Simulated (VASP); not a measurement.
# Ir3Se8 (R-3) in VASP: single point with PBE+D3(BJ)

Aim: the single point of Ir3Se8 with PBE+D3(BJ).

All numbers are computed with VASP 6.6.1; they aren't measurements. Logs are shortened: lines on timing, memory, paths and dates and some standing lists are left out, and cuts for length are marked.

## (1) Starting point

The structure is trigonal, space group R-3 (No. 148). Conventional cell: a = 8.470 Å, b = 8.470 Å, c = 10.244 Å, α = 90.00°, β = 90.00°, γ = 120.00°. Ir (site symmetry -1) has 6 Se at 2.48 to 2.51 Å as nearest neighbours. Se (site symmetry 1) is surrounded by 2 Ir at 2.48 to 2.51 Å and 1 Se at 2.49 Å. Se (site symmetry 3) is surrounded by 3 Ir at 2.48 Å and 1 Se at 2.57 Å.

The cell comes from a database or a generator and needn't be the stable form of this composition.

## (2) Single point, PBE+D3(BJ)

Input file INCAR:

```
SYSTEM = Ir3Se8
PREC = Accurate
ENCUT = 520
EDIFF = 1E-6
ISMEAR = 0
SIGMA = 0.1
LREAL = .FALSE.
LASPH = .TRUE.
NELM = 100
ALGO = Fast
ISIF = 2
LWAVE = .FALSE.
LCHARG = .FALSE.
GGA = PE
IVDW = 12
NBANDS = 48
```

Input file KPOINTS:

```
regular mesh
0
G
  6 6 6
  0 0 0
```

Input file POSCAR:

```
Ir3Se8
1.0
    4.2347548542      2.4449368551      3.4148153195
   -4.2347548542      2.4449368551      3.4148153195
    0.0000000000     -4.8898737101      3.4148153195
Ir Se
3 8
Direct
    0.5000000000      0.0000000000      0.5000000000
    0.0000000000      0.5000000000      0.5000000000
    0.5000000000      0.5000000000      0.0000000000
    0.3748811071      0.1142823775      0.8796686527
    0.1142823775      0.8796686527      0.3748811071
    0.8796686527      0.3748811071      0.1142823775
    0.3744530395      0.3744530395      0.3744530395
    0.6255469605      0.6255469605      0.6255469605
    0.1203313473      0.6251188929      0.8857176225
    0.8857176225      0.1203313473      0.6251188929
    0.6251188929      0.8857176225      0.1203313473
```

Potentials or basis: VASP PAW PBE potentials, release 64 (Ir, Se).

Started as:

```sh
cat potpaw_PBE.64/Ir/POTCAR potpaw_PBE.64/Se/POTCAR > POTCAR
mpirun -np 1 vasp_std > vasp.out
```

OUTCAR:

```text
SYSTEM = Ir3Se8
   PREC = Accurate
   ENCUT = 520
   EDIFF = 1E-6
   ISMEAR = 0
   LREAL = .FALSE.
   LASPH = .TRUE.
   NELM = 100
   ISIF = 2
   GGA = PE
   IVDW = 12
 IVDW          = 12

 ion  position               nearest neighbor table
   1  0.500  0.000  0.500-   7 2.48   8 2.48   4 2.48  11 2.48  10 2.51   5 2.51
   2  0.000  0.500  0.500-   7 2.48   8 2.48   5 2.48  10 2.48   9 2.51   6 2.51
   3  0.500  0.500  0.000-   7 2.48   8 2.48   6 2.48   9 2.48   4 2.51  11 2.51
   4  0.375  0.114  0.880-   1 2.48  11 2.49   3 2.51
   5  0.114  0.880  0.375-   2 2.48  10 2.49   1 2.51
   6  0.880  0.375  0.114-   3 2.48   9 2.49   2 2.51
   7  0.374  0.374  0.374-   1 2.48   2 2.48   3 2.48   8 2.57
   8  0.626  0.626  0.626-   1 2.48   2 2.48   3 2.48   7 2.57
   9  0.120  0.625  0.886-   3 2.48   6 2.49   2 2.51
  10  0.886  0.120  0.625-   2 2.48   5 2.49   1 2.51
  11  0.625  0.886  0.120-   1 2.48   4 2.49   3 2.51

  LATTYP: Found a trigonal (rhomboedric) cell.
 ALAT       =     5.9642123174
 COS(alpha) =    -0.0082781458

  Lattice vectors:

 A1 = (   4.2347548542,   2.4449368551,   3.4148153195)
 A2 = (  -4.2347548542,   2.4449368551,   3.4148153195)
 A3 = (   0.0000000000,  -4.8898737101,   3.4148153195)

Analysis of symmetry for initial positions (statically):
=====================================================================
 Subroutine PRICEL returns:
 Original cell was already a primitive cell.

 Routine SETGRP: Setting up the symmetry group for a
 trigonal (rhombohedral) supercell.

 Subroutine GETGRP returns: Found  6 space group operations
 (whereof  6 operations were pure point group operations)
 out of a pool of 12 trial point group operations.

The static configuration has the point symmetry S_6 .

Analysis of symmetry for dynamics (positions and initial velocities):
=====================================================================
 Subroutine PRICEL returns:
 Original cell was already a primitive cell.

 Routine SETGRP: Setting up the symmetry group for a
 trigonal (rhombohedral) supercell.

 Subroutine GETGRP returns: Found  6 space group operations
 (whereof  6 operations were pure point group operations)
 out of a pool of 12 trial point group operations.

The dynamic configuration has the point symmetry S_6 .

 Subroutine INISYM returns: Found  6 space group operations
 (whereof  6 operations are pure point group operations),
 and found     1 'primitive' translations

----------------------------------------------------------------------------------------

                                     Primitive cell

  volume of cell :     212.1360

  direct lattice vectors                    reciprocal lattice vectors
     4.234754854  2.444936855  3.414815320     0.118070589  0.068168086  0.097613868
    -4.234754854  2.444936855  3.414815320    -0.118070589  0.068168086  0.097613868
     0.000000000 -4.889873710  3.414815320     0.000000000 -0.136336173  0.097613868

  length of vectors
     5.964212317  5.964212317  5.964212317     0.167678321  0.167678321  0.167678321

  position of ions in fractional coordinates (direct lattice)
     0.500000000  0.000000000  0.500000000
     0.000000000  0.500000000  0.500000000
     0.500000000  0.500000000  0.000000000
     0.374881107  0.114282377  0.879668653
     0.114282377  0.879668653  0.374881107
     0.879668653  0.374881107  0.114282377
     0.374453039  0.374453039  0.374453039
     0.625546961  0.625546961  0.625546961
     0.120331347  0.625118893  0.885717623
     0.885717623  0.120331347  0.625118893
     0.625118893  0.885717623  0.120331347

  ion indices of the primitive-cell ions
   primitive index   ion index
                 1           1
                 2           2
                 3           3
                 4           4
                 5           5
                 6           6
                 7           7
                 8           8
                 9           9
                10          10
                11          11

----------------------------------------------------------------------------------------

 KPOINTS: regular mesh

Automatic generation of k-mesh.
 Grid dimensions read from file:
 generate k-points for:    6    6    6

 Generating k-lattice:

  Cartesian coordinates                     Fractional coordinates (reciprocal lattice)
     0.019678432  0.011361348  0.016268978     0.166666667 -0.000000000  0.000000000
    -0.019678432  0.011361348  0.016268978    -0.000000000  0.166666667  0.000000000
     0.000000000 -0.022722695  0.016268978     0.000000000  0.000000000  0.166666667

  Length of vectors
     0.027946387  0.027946387  0.027946387

  Shift w.r.t. Gamma in fractional coordinates (k-lattice)
     0.000000000  0.000000000  0.000000000

 Subroutine IBZKPT returns following result:
 ===========================================

 Found     40 irreducible k-points:

 Following reciprocal coordinates:
            Coordinates               Weight
  0.000000  0.000000  0.000000      1.000000
  0.166667 -0.000000  0.000000      6.000000
  0.333333 -0.000000  0.000000      6.000000
  0.500000  0.000000  0.000000      3.000000
  0.166667  0.166667  0.000000      6.000000
  0.333333  0.166667  0.000000      6.000000
[... 16 lines left out ...]
  0.333333  0.333333  0.166667      6.000000
  0.500000  0.333333  0.166667      6.000000
 [... further k-points ...]
   k-points           NKPTS =     40   k-points in BZ     NKDIM =     40   number of bands    NBANDS=     48
   number of dos      NEDOS =    301   number of ions     NIONS =     11
   total plane-waves  NPLWV = 110592
   dimension x,y,z NGX =    48 NGY =   48 NGZ =   48
   dimension x,y,z NGXF=    96 NGYF=   96 NGZF=   96
   ions per type =               3   8
   NGX,Y,Z   is equivalent  to a cutoff of  13.38, 13.38, 13.38 a.u.
   NGXF,Y,Z  is equivalent  to a cutoff of  26.76, 26.76, 26.76 a.u.
 SYSTEM =  Ir3Se8
   PREC   = accura    normal or accurate (medium, high low for compatibility)
   ISTART =      0    job   : 0-new  1-cont  2-samecut
   ICHARG =      2    charge: 1-file 2-atom 10-const
   ISPIN  =      1    spin polarized calculation?
   LNONCOLLINEAR =      F non collinear calculations
   LSORBIT =      F    spin-orbit coupling
   LASPH  =      T    aspherical Exc in radial PAW
   ENCUT  =  520.0 eV  38.22 Ry    6.18 a.u.  11.09 11.09 11.09*2*pi/ulx,y,z
   NELM   =    100;   NELMIN=  2; NELMDL= -5     # of ELM steps
   EDIFF  = 0.1E-05   stopping-criterion for ELM
   LREAL  =      F    real-space projection
   EDIFFG = 0.1E-04   stopping-criterion for IOM
   NSW    =      0    number of steps for IOM
   IBRION =     -1    ionic relax: 0-MD 1-quasi-New 2-CG
   NFREE  =      0    steps in history (QN), initial steepest desc. (CG)
   ISIF   =      2    stress and relaxation
   ISYM   =      2    0-nonsym 1-usesym 2-fastsym
   POTIM  = 0.5000    time-step for ionic-motion
   TEBEG  =    0.0;   TEEND  =   0.0 temperature during run
   PSTRESS=    0.0 pullay stress
   NELECT =      75.0000    total number of electrons
   NUPDOWN=      -1.0000    fix difference up-down
   EMIN   =  10.00;   EMAX   =-10.00  energy-range for DOS
   EFERMI =   0.00;   METHOD = LEGACY
   ISMEAR =     0;   SIGMA  =   0.10  broadening in eV -4-tet -1-fermi 0-gaus
   EFERMI_NEDOS =   21; number of points for ismear=-14 and -15
   IALGO  =     68    algorithm
   IMIX   =      4    mixing-type and parameters
     AMIX     =   0.40;   BMIX     =  1.00
     AMIX_MAG =   1.60;   BMIX_MAG =  1.00
  volume/ion in A,a.u.               =      19.29       130.14
  Fermi-wavevector in a.u.,A,eV,Ry     =   1.157596  2.187540 18.232203  1.340029
  Thomas-Fermi vector in A             =   2.294206
   LORBIT       =      0    0 simple, 1 ext, 2 COOP (PROOUT), +10 PAW based schemes
   GGA     = PE    functional components
   LHFCALC =     F    Hartree Fock is set to
   AEXX    =    0.0000 exact exchange contribution
   IVDW    =    12    specifies the selected vdW correction
   LEPSILON=     F    determine dielectric tensor
   LRPA    =     F    only Hartree local field effects (RPA)
 non-spin polarized calculation
 RMM-DIIS sequential band-by-band and
 Gauss-broadening in eV      SIGMA  =   0.10
  energy-cutoff  :      520.00
  volume of cell :      212.14
 maximum number of plane-waves:      5754
 NGX is ok and might be reduce to    48
   NGX = 23   NGY = 23   NGZ = 23

 number of electron      74.9999995 magnetization

 Free energy of the ion-electron system (eV)
  ---------------------------------------------------
  ext. energy  EPLUGINS =         0.00000000
  ---------------------------------------------------
  free energy    TOTEN  =       -57.62742444 eV

  energy without entropy =      -57.60965715  energy(sigma->0) =      -57.61854079

 E-fermi :   6.7532     XC(G=0): -10.9249

 val. band max:        6.7474719893   @ k =   0.1667  -0.0000   0.0000
 cond. band min:       6.7824769673   @ k =   0.1667   0.1667   0.0000
 fundamental gap:      0.0350049780
 Fermi energy:         6.7532478473

 k-point     1 :       0.0000    0.0000    0.0000
  band No.  band energies     occupation
      1      -9.9714      2.00000
      2      -8.4592      2.00000
      3      -8.1766      2.00000
      4      -8.1766      2.00000
      5      -7.1265      2.00000
      6      -6.4088      2.00000
[... 40 lines left out ...]
     47       9.8915      0.00000
     48      11.1498      0.00000

 k-point     2 :       0.1667   -0.0000    0.0000
  band No.  band energies     occupation
      1      -9.8852      2.00000
      2      -8.4952      2.00000
      3      -8.2598      2.00000
      4      -8.1338      2.00000
      5      -7.1267      2.00000
      6      -6.4371      2.00000
[... 1114 lines left out ...]
 k-point    24 :       0.5000    0.3333    0.1667
  band No.  band energies     occupation
      1      -9.0506      2.00000
      2      -8.7141      2.00000
      3      -8.4350      2.00000
      4      -8.2074      2.00000
      5      -7.2920      2.00000
      6      -6.6095      2.00000
[... 40 lines left out ...]
     47       9.0635      0.00000
     48      11.0770      0.00000

 [... further k-points ...]

------------------------ aborting loop because EDIFF is reached ----------------------------------------

 Edisp (eV)   -5.24753

 E8    (eV) :    -2.2472

  FORCE on cell =-STRESS in cart. coord.  units (eV):
  Direction    XX          YY          ZZ          XY          YZ          ZX
  --------------------------------------------------------------------------------------
  -------------------------------------------------------------------------------------
  Total       0.44978     0.44978     0.30915    -0.00000     0.00000     0.00000
  in kB       3.39702     3.39702     2.33490    -0.00001     0.00000     0.00000
  external pressure =        3.04 kB  Pullay stress =        0.00 kB

 VOLUME and BASIS-vectors are now :
 -----------------------------------------------------------------------------
  energy-cutoff  :      520.00
  volume of cell :      212.14
      direct lattice vectors                 reciprocal lattice vectors
     4.234754854  2.444936855  3.414815320     0.118070589  0.068168086  0.097613868
    -4.234754854  2.444936855  3.414815320    -0.118070589  0.068168086  0.097613868
     0.000000000 -4.889873710  3.414815320     0.000000000 -0.136336173  0.097613868

 POSITION                                       TOTAL-FORCE (eV/Angst)
 -----------------------------------------------------------------------------------
      2.11738     -1.22247      3.41482         0.000000     -0.000000      0.000000
     -2.11738     -1.22247      3.41482         0.000000     -0.000000      0.000000
      0.00000      2.44494      3.41482         0.000000     -0.000000      0.000000
      1.10357     -3.10549      4.67431         0.001713     -0.017215     -0.023518
     -3.24122      0.59703      4.67431        -0.015765      0.007124     -0.023518
      2.13765      2.50847      4.67431         0.014053      0.010091     -0.023518
      0.00000      0.00000      3.83606         0.000000      0.000000      0.024014
      0.00000      0.00000      6.40838         0.000000     -0.000000     -0.024014
     -2.13765     -2.50847      5.57014        -0.014053     -0.010091      0.023518
      3.24122     -0.59703      5.57014         0.015765     -0.007124      0.023518
     -1.10357      3.10549      5.57014        -0.001713      0.017215      0.023518
 -----------------------------------------------------------------------------------
    total drift:                               -0.000000      0.000000      0.000000

  FREE ENERGIE OF THE ION-ELECTRON SYSTEM (eV)
  ---------------------------------------------------
  free  energy   TOTEN  =       -62.8749500071 eV

  energy  without entropy=      -62.8571827079  energy(sigma->0) =      -62.86606636
```

Run time: 5.6 min. Hardware: 1 thread of Intel Xeon 6975P-C (Granite Rapids), shared host; peak memory 0.53 GiB.

Results:

```
Free energy                : -62.8750 eV
Pressure                   : 0.3 GPa
Largest force              : 0.029 eV/Å
Band gap on the k mesh     : none (metal or under the smearing width)
Dispersion energy per atom : -0.477 eV
```

Forces in eV/Å, atoms in the order of the input:
```
Ir   0.000  0.000  0.000
Ir   0.000  0.000  0.000
Ir   0.000  0.000  0.000
Se   0.002 -0.017 -0.024
Se  -0.016  0.007 -0.024
Se   0.014  0.010 -0.024
Se   0.000  0.000  0.024
Se   0.000  0.000 -0.024
Se  -0.014 -0.010  0.024
Se   0.016 -0.007  0.024
Se  -0.002  0.017  0.024
```

Caveat: pairwise dispersion overbinds metals, which lowers pressure and volume.
